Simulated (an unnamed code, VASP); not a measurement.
# CdCu2GeSe4 in two plane-wave programs, part 2 of 3

Aim: how closely do two programs agree when they are given the same cell, functional and k mesh?

VASP 6.6.1 and the unnamed code.

So far: The starting structure; the unnamed code: band structure, LDA; VASP: band structure, LDA.

## Step 4: Side by side

Known differences besides the PAW data sets themselves: the two LDA forms differ slightly; the data sets hold 136 valence electrons in the unnamed code (default PAW (the set named soft_2) files) and 72 in VASP; the cutoff is 420 eV in the unnamed code and 360 eV in VASP; the unnamed code makes its cores anew for this functional, VASP keeps those of its LDA data sets. Total energies have different zeros and are not compared.

Both answers:

```
      quantity  unnamed  VASP  difference
pressure (GPa)   -2.54  -2.39       -0.15
```

Forces (eV/Å; atoms numbered as in POSCAR):

```
atom        unnamed x, y, z           VASP x, y, z
 Cd1    0.000, 0.000, 0.000    0.000, 0.000, 0.000
 Se2  0.224, -0.224, -0.393  0.210, -0.210, -0.400
 Se3    0.224, 0.224, 0.393    0.210, 0.210, 0.400
 Se4  -0.224, 0.224, -0.393  -0.210, 0.210, -0.400
 Se5  -0.224, -0.224, 0.393  -0.210, -0.210, 0.400
 Ge6    0.000, 0.000, 0.000    0.000, 0.000, 0.000
 Cu7    0.000, 0.000, 0.000    0.000, 0.000, 0.000
 Cu8    0.000, 0.000, 0.000    0.000, 0.000, 0.000
```

The forces differ by 8.5 meV/Å r.m.s., which is 4.2 % of the r.m.s. force of 0.20 eV/Å (both taken over all components). Levels from 3 eV below to 2 eV above the Fermi level differ by 9 meV r.m.s. and 41 meV at most; each VASP level is matched to the nearest of the unnamed code, which flatters the figure a little. The unnamed code's pressure holds a Pulay correction of 0.04 GPa; VASP's holds none.

## Step 5: VASP: band structure, r2SCAN

Levels along a path test the potential and the projectors away from the mesh points.

Input file INCAR:

```
SYSTEM = CdCu2GeSe4
PREC = Accurate
ENCUT = 360
EDIFF = 1E-06
NELM = 100
ISMEAR = 0
SIGMA = 0.03
LREAL = .FALSE.
ALGO = Normal
METAGGA = R2SCAN
LASPH = .TRUE.
NBANDS = 56
LORBIT = 11
LWAVE = .FALSE.
LCHARG = .FALSE.
KPAR = 4
```

Input file POSCAR:

```
CdCu2GeSe4
1.0
   -2.8741000000      2.8741000000      5.5266500000
    2.8741000000     -2.8741000000      5.5266500000
    2.8741000000      2.8741000000     -5.5266500000
Cd Se Ge Cu
1 4 1 2
Direct
    0.0000000000      0.0000000000      0.0000000000
    0.1368000000      0.5958000000      0.0000000000
    0.8632000000      0.8632000000      0.4590000000
    0.5958000000      0.1368000000      0.0000000000
    0.4042000000      0.4042000000      0.5410000000
    0.5000000000      0.5000000000      0.0000000000
    0.7500000000      0.2500000000      0.5000000000
    0.2500000000      0.7500000000      0.5000000000
```

Input file KPOINTS:

```
Automatic mesh
0
Gamma
6 6 6
0 0 0
```

Input file KPOINTS_OPT:

```
Line mode
8
Line-mode
Reciprocal
  0.00000000   0.00000000   0.00000000 GAMMA
  0.00000000   0.00000000   0.50000000 X

  0.00000000   0.00000000   0.50000000 X
 -0.13522277   0.13522277   0.50000000 Y

 -0.13522277   0.13522277   0.50000000 Y
 -0.31761139   0.31761139   0.31761139 S

 -0.31761139   0.31761139   0.31761139 S
  0.00000000   0.00000000   0.00000000 GAMMA

  0.00000000   0.00000000   0.00000000 GAMMA
  0.50000000   0.50000000  -0.50000000 Z

  0.50000000   0.50000000  -0.50000000 Z
  0.31761139   0.68238861  -0.31761139 S1

  0.31761139   0.68238861  -0.31761139 S1
  0.00000000   0.50000000   0.00000000 N

  0.00000000   0.50000000   0.00000000 N
  0.25000000   0.25000000   0.25000000 P

  0.25000000   0.25000000   0.25000000 P
  0.50000000   0.50000000  -0.13522277 Y1

  0.50000000   0.50000000  -0.13522277 Y1
  0.50000000   0.50000000  -0.50000000 Z

  0.00000000   0.00000000   0.50000000 X
  0.25000000   0.25000000   0.25000000 P
```

The projector-augmented-wave data sets are Cd, Se, Ge_d and Cu (PBE family, release 64).

The run is started by

```console
mpirun -np 4 vasp_std
```

Numbers of over 12 decimals in the logs are rounded to 6 here.

What it wrote:

```text
[banner, memory and clock lines left out]
running    4 mpi-ranks, on    1 nodes
[...]
|                                                                             |
|               ----> ADVICE to this user running VASP <----                  |
|                                                                             |
|     You enforced a specific xc type in the INCAR file but a different       |
|     [... a line on the potential file left out ...]
|     I HOPE YOU KNOW WHAT YOU ARE DOING!                                     |
|                                                                             |

 LDA part: xc-table for (None), standard interpolation
 POSCAR, INCAR and KPOINTS ok, starting setup
[...]
entering main loop
       N       E                     dE             d eps       ncg     rms          rms(c)
DAV:   1     0.540256139146E+03    0.54026E+03   -0.24984E+04  4216   0.155E+03
DAV:   2    -0.278350529196E+02   -0.56809E+03   -0.52727E+03  3376   0.495E+02
[...]
DAV:  15    -0.116188191364E+03    0.23271E-05   -0.28929E-06  4248   0.179E-02    0.621E-03
DAV:  16    -0.116188192255E+03   -0.89016E-06   -0.22078E-06  2880   0.208E-02
   1 F= -.11618819E+03 E0= -.11618819E+03  d E =-.191217E-10
 Start KPOINTS_OPT (optional k-point list driver)
k-point batch [1-30\88]
       N       E                     dE             ncg
DAV:   1     0.935916344821E+04   -0.23781E+05     4232
DAV:   2    -0.777799671574E+04   -0.17137E+05     3400
DAV:   3    -0.106293180643E+05   -0.28513E+04     4008
DAV:   4    -0.107987789004E+05   -0.16946E+03     3960
[...]
DAV:   8    -0.108036023994E+05   -0.22765E-03     4448
DAV:   9    -0.108036024100E+05   -0.10554E-04     2992
DAV:  10    -0.108036024102E+05   -0.23519E-06     2400
[...]
k-point batch [61-88\88]
       N       E                     dE             ncg
DAV:   1     0.112892307300E+05   -0.31037E+05     3904
DAV:   2    -0.470132705627E+04   -0.15991E+05     3136
DAV:   3    -0.744899539537E+04   -0.27477E+04     3680
DAV:   4    -0.761759930008E+04   -0.16860E+03     3752
[...]
DAV:   8    -0.762242855555E+04   -0.21273E-03     4208
DAV:   9    -0.762242856483E+04   -0.92718E-05     2736
DAV:  10    -0.762242856511E+04   -0.28573E-06     2272
```

Parts of OUTCAR (step 5):

```text
  Total        0.8944782      0.8944782      1.0126665      0.0000000      0.0000000      0.0000000
  in kB        7.8479210      7.8479210      8.8848751      0.0000000      0.0000000      0.0000000
  external PRESSURE =       8.1935724 kB  Pullay stress =       0.0000000 kB

 POSITION                                       TOTAL-FORCE (eV/Angst)
 -----------------------------------------------------------------------------------
      0.00000      0.00000      0.00000         0.000000     -0.000000      0.000000
      1.31921     -1.31921      4.04882         0.075494     -0.075494     -0.209339
      1.31921      1.31921      7.00448         0.075494      0.075494      0.209339
     -1.31921      1.31921      4.04882        -0.075494      0.075494     -0.209339
      1.55489      1.55489      1.47783        -0.075494     -0.075494      0.209339
      0.00000      0.00000      5.52665         0.000000     -0.000000      0.000000
      0.00000      2.87410      2.76333        -0.000000     -0.000000      0.000000
      2.87410      0.00000      2.76333        -0.000000     -0.000000     -0.000000
 -----------------------------------------------------------------------------------
    total drift:                               -0.000993     -0.000993     -0.000960

  FREE ENERGIE OF THE ION-ELECTRON SYSTEM (eV)
  ---------------------------------------------------
  free  energy   TOTEN  =      -116.1881922545 eV

  energy  without entropy=     -116.1881922545  energy(sigma->0) =     -116.18819225

[... 2 parts as in an earlier step ...]

[... 1 further part left out ...]
[key lines of the parts left out:]
E-fermi :   3.4693
```

The run ends at a pressure of 0.82 GPa, with forces up to 0.23 eV/Å.

## Step 6: unnamed code: band structure, r2SCAN

The same cell, functional, mesh and smearing now go to the unnamed code, which takes its cutoff from its data sets.

Input file input.yaml:

```yaml
crystal:
  lattice:
    - [-2.8741, 2.8741, 5.52665]
    - [2.8741, -2.8741, 5.52665]
    - [2.8741, 2.8741, -5.52665]
  atoms:
    - { symbol: Cd, position: [0.0, 0.0, 0.0] }
    - { symbol: Se, position: [0.1368, 0.5958, 0.0] }
    - { symbol: Se, position: [0.8632, 0.8632, 0.459] }
    - { symbol: Se, position: [0.5958, 0.1368, 0.0] }
    - { symbol: Se, position: [0.4042, 0.4042, 0.541] }
    - { symbol: Ge, position: [0.5, 0.5, 0.0] }
    - { symbol: Cu, position: [0.75, 0.25, 0.5] }
    - { symbol: Cu, position: [0.25, 0.75, 0.5] }
hamiltonian:
  xc: r2scan
  pseudopotentials: { kind: paw }
kpoints:
  mp_grid: { grid: [6, 6, 6] }
  band_path:
    path:
      - [0.0, 0.0, 0.0]
      - [0.0, 0.0, 0.21429]
      - [0.0, 0.0, 0.42857]
      - [-0.01932, 0.01932, 0.5]
      - [-0.07727, 0.07727, 0.5]
      - [-0.13522, 0.13522, 0.5]
      - [-0.18733, 0.18733, 0.44789]
      - [-0.2655, 0.2655, 0.36972]
      - [-0.31761, 0.31761, 0.31761]
      - [-0.18149, 0.18149, 0.18149]
      - [-0.04537, 0.04537, 0.04537]
      - [0.07143, 0.07143, -0.07143]
      - [0.28571, 0.28571, -0.28571]
      - [0.5, 0.5, -0.5]
      - [0.44789, 0.55211, -0.44789]
      - [0.36972, 0.63028, -0.36972]
      - [0.31761, 0.68239, -0.31761]
      - [0.18149, 0.60422, -0.18149]
      - [0.04537, 0.52606, -0.04537]
      - [0.03571, 0.46429, 0.03571]
      - [0.14286, 0.35714, 0.14286]
      - [0.25, 0.25, 0.25]
      - [0.32143, 0.32143, 0.13994]
      - [0.42857, 0.42857, -0.02516]
      - [0.5, 0.5, -0.13522]
      - [0.5, 0.5, -0.29156]
      - [0.5, 0.5, -0.44789]
      - [0.03571, 0.03571, 0.46429]
      - [0.14286, 0.14286, 0.35714]
      - [0.25, 0.25, 0.25]
    npoints: 1
scf:
  occupations: { method: gaussian, width: 0.03 }
  n_extra_bands: 10
output:
  forces: true
  stress: true
  eigenvalues: true
  write_density: true
  write_potential: true
  elf: true
  volumetric_format: npy
```

The run is started by

```console
dft run input.yaml --threads 4 --pin off --max-ram 9216MiB --backend cpu --events-out ev --progress --plain --runs-dir out
```

What it wrote:

```text
[...]
Crystal: 8 atoms, lattice volume = 182.610 Å³
Basis set: ecut = 500 eV, 4661 PW (Γ), exchange–correlation on 216×216×216 points (64 copies of the dense FFT grid, shifted against one another)
Bands: 78, of which v1, the nominal top of the filled ones, is band 68 counted from 1 (67 counted from 0)
Symmetry: 8 space group operations
[...]
k-point 0: bands = [... 64 lower, 7.2827, 8.8652, 8.8826, 8.8826, 9.1312, 10.9067, 12.0528, 12.2196, ... 6 higher]
  k-point 1: bands = [... 64 lower, 7.6142, 7.9575, 8.4503, 8.8008, 10.0584, 11.4551, 11.8269, 12.5656, ... 6 higher]
  k-point 2: bands = [... 64 lower, 7.7867, 7.8880, 8.2555, 8.5643, 10.1830, 11.3616, 12.1370, 12.6061, ... 6 higher]
  k-point 29: bands = [... 64 lower, 7.5581, 7.6385, 8.1760, 8.1760, 10.5192, 11.2141, 11.2141, 11.4937, ... 6 higher]
[key lines of the parts left out:]
SCF converged after 9 iterations
Free energy (F): -47749.396017 eV
Fermi energy:    9.008144 eV
P = ⅓ Tr σ = 0.9026 GPa (9.026 kbar)
```

The job ended after 35 s (4 threads of Arm Neoverse V2, shared host; peak memory 1.5 GiB).

## Step 7: Comparison

What differs besides the data sets and the points named for the pairs above, as far as they apply: VASP keeps PBE cores, the unnamed code makes them for the functional; the cutoff is 500 eV in the unnamed code and 360 eV in VASP. Total energies have different zeros and are not compared.

Compared:

```
                     quantity  unnamed  VASP  difference
               pressure (GPa)    0.90   0.82       +0.08
gap over the path points (eV)   0.249  0.243      +0.005
```

Forces (eV/Å; atoms numbered as in POSCAR):

```
atom        unnamed x, y, z           VASP x, y, z
 Cd1    0.000, 0.000, 0.000    0.000, 0.000, 0.000
 Se2  0.088, -0.088, -0.198  0.075, -0.075, -0.209
 Se3    0.088, 0.088, 0.198    0.075, 0.075, 0.209
 Se4  -0.088, 0.088, -0.198  -0.075, 0.075, -0.209
 Se5  -0.088, -0.088, 0.198  -0.075, -0.075, 0.209
 Ge6    0.000, 0.000, 0.000    0.000, 0.000, 0.000
 Cu7    0.000, 0.000, 0.000    0.000, 0.000, 0.000
 Cu8    0.000, 0.000, 0.000    0.000, 0.000, 0.000
```

Levels at points of the path, from each program's valence-band top (eV; 4 filled, then empty):

```
k (reciprocal lattice)                                 unnamed                                    VASP
     0.000 0.000 0.000    -1.60 -0.02 0.00 0.00 0.25 2.02 3.17    -1.61 -0.02 0.00 0.00 0.24 2.02 3.17
     0.000 0.000 0.214  -1.14 -1.08 -0.65 -0.14 1.32 2.67 3.06  -1.15 -1.08 -0.65 -0.14 1.32 2.67 3.07
     0.000 0.000 0.429  -1.17 -0.58 -0.44 -0.38 0.91 2.31 2.83  -1.18 -0.58 -0.44 -0.38 0.91 2.31 2.83
    -0.019 0.019 0.500  -1.16 -0.56 -0.37 -0.34 0.74 2.29 2.68  -1.17 -0.56 -0.37 -0.34 0.73 2.29 2.68
    -0.077 0.077 0.500  -1.19 -0.65 -0.43 -0.40 0.87 2.46 2.74  -1.19 -0.65 -0.43 -0.39 0.86 2.46 2.74
    -0.135 0.135 0.500  -1.21 -0.82 -0.58 -0.43 1.10 2.69 2.83  -1.21 -0.82 -0.58 -0.43 1.10 2.69 2.84
    -0.187 0.187 0.448  -1.16 -1.00 -0.71 -0.48 1.38 2.85 2.90  -1.17 -1.00 -0.71 -0.48 1.38 2.85 2.90
    -0.266 0.266 0.370  -1.30 -1.21 -0.84 -0.49 1.71 2.71 3.16  -1.30 -1.22 -0.84 -0.49 1.70 2.71 3.16
    -0.318 0.318 0.318  -1.28 -1.27 -0.86 -0.48 1.74 2.63 3.26  -1.29 -1.28 -0.87 -0.48 1.74 2.63 3.27
    -0.181 0.181 0.181  -1.15 -1.02 -0.76 -0.59 1.67 2.83 3.39  -1.15 -1.03 -0.77 -0.59 1.67 2.84 3.39
```

The forces differ by 8.4 meV/Å r.m.s., which is 8.7 % of the r.m.s. force of 0.10 eV/Å (both taken over all components). Among the levels compared (up to four filled and three empty ones at each point), filled levels agree within 10 meV and empty ones within 10 meV. The unnamed code's pressure holds a Pulay correction of 0.04 GPa; VASP's holds none.

## Step 8: VASP: band structure, LDA, DFT+U

The same path points are solved in both programs, so levels can be compared one by one.

Edit INCAR of step 5 so:

```diff
@@ -9,5 +9,12 @@
 ALGO = Normal
-METAGGA = R2SCAN
+GGA = CA
+NBANDS = 56
+LDAU = .TRUE.
+LDAUTYPE = 2
+LDAUL = -1 -1 -1 2
+LDAUU = 0 0 0 7
+LDAUJ = 0 0 0 0
+LDAUPRINT = 1
 LASPH = .TRUE.
-NBANDS = 56
+LMAXMIX = 4
 LORBIT = 11
```

POSCAR is that of step 5.

KPOINTS is that of step 5.

KPOINTS_OPT is that of step 5.

Potentials, in the order of the species: Cd, Se, Ge_d and Cu (LDA family, release 64).

The run is started by

```console
mpirun -np 4 vasp_std
```

What it wrote:

```text
[... set-up lines as in an earlier step ...]
 entering main loop
       N       E                     dE             d eps       ncg     rms          rms(c)
DAV:   1     0.630993823796E+03    0.63099E+03   -0.24832E+04  4184   0.152E+03
DAV:   2     0.769988680651E+02   -0.55399E+03   -0.51419E+03  3376   0.481E+02
DAV:   3    -0.258207807715E+02   -0.10282E+03   -0.99968E+02  3864   0.151E+02
DAV:   4    -0.320853986611E+02   -0.62646E+01   -0.62322E+01  4120   0.410E+01
[...]
DAV:  11    -0.312395151877E+02   -0.66921E-05   -0.39774E-04  5280   0.337E-01    0.384E-02
DAV:  12    -0.312395222572E+02   -0.70695E-05   -0.11196E-04  5256   0.131E-01    0.112E-02
DAV:  13    -0.312395221418E+02    0.11538E-06   -0.72726E-06  4432   0.243E-02
   1 F= -.31239522E+02 E0= -.31239522E+02  d E =-.164922E-12
 Start KPOINTS_OPT (optional k-point list driver)
k-point batch [1-30\88]
       N       E                     dE             ncg
DAV:   1     0.847749497987E+04   -0.24663E+05     4224
DAV:   2    -0.806663321360E+04   -0.16544E+05     3376
DAV:   3    -0.110540069062E+05   -0.29874E+04     3880
DAV:   4    -0.112313152522E+05   -0.17731E+03     4024
[...]
DAV:   8    -0.112363645930E+05   -0.23980E-03     4440
DAV:   9    -0.112363646049E+05   -0.11904E-04     3072
DAV:  10    -0.112363646055E+05   -0.61712E-06     2424
[...]
k-point batch [61-88\88]
       N       E                     dE             ncg
DAV:   1     0.104945193777E+05   -0.31832E+05     3912
DAV:   2    -0.498154983798E+04   -0.15476E+05     3144
DAV:   3    -0.784559040012E+04   -0.28640E+04     3560
DAV:   4    -0.801971681101E+04   -0.17413E+03     3800
[...]
DAV:   8    -0.802468825093E+04   -0.24865E-03     4200
DAV:   9    -0.802468826464E+04   -0.13709E-04     3048
DAV:  10    -0.802468826514E+04   -0.50148E-06     2320
```

Hardware: 4 MPI ranks of Intel Xeon 6975P-C (Granite Rapids), shared host.

(Part 2 of 3 ends here.)

[Lines on the potential files, build, host, timing and source positions are cut from VASP's logs without a mark.]

[Logs are printed without paths, hosts, clocks, repeated set-up lines and the standing remarks that a program may print on its own settings, such as how far it seeks lower states.]

[Hosts, paths, dates, database ids (printed as entryN), source tags and the programs' standing remarks are cut or masked in the printed files.]
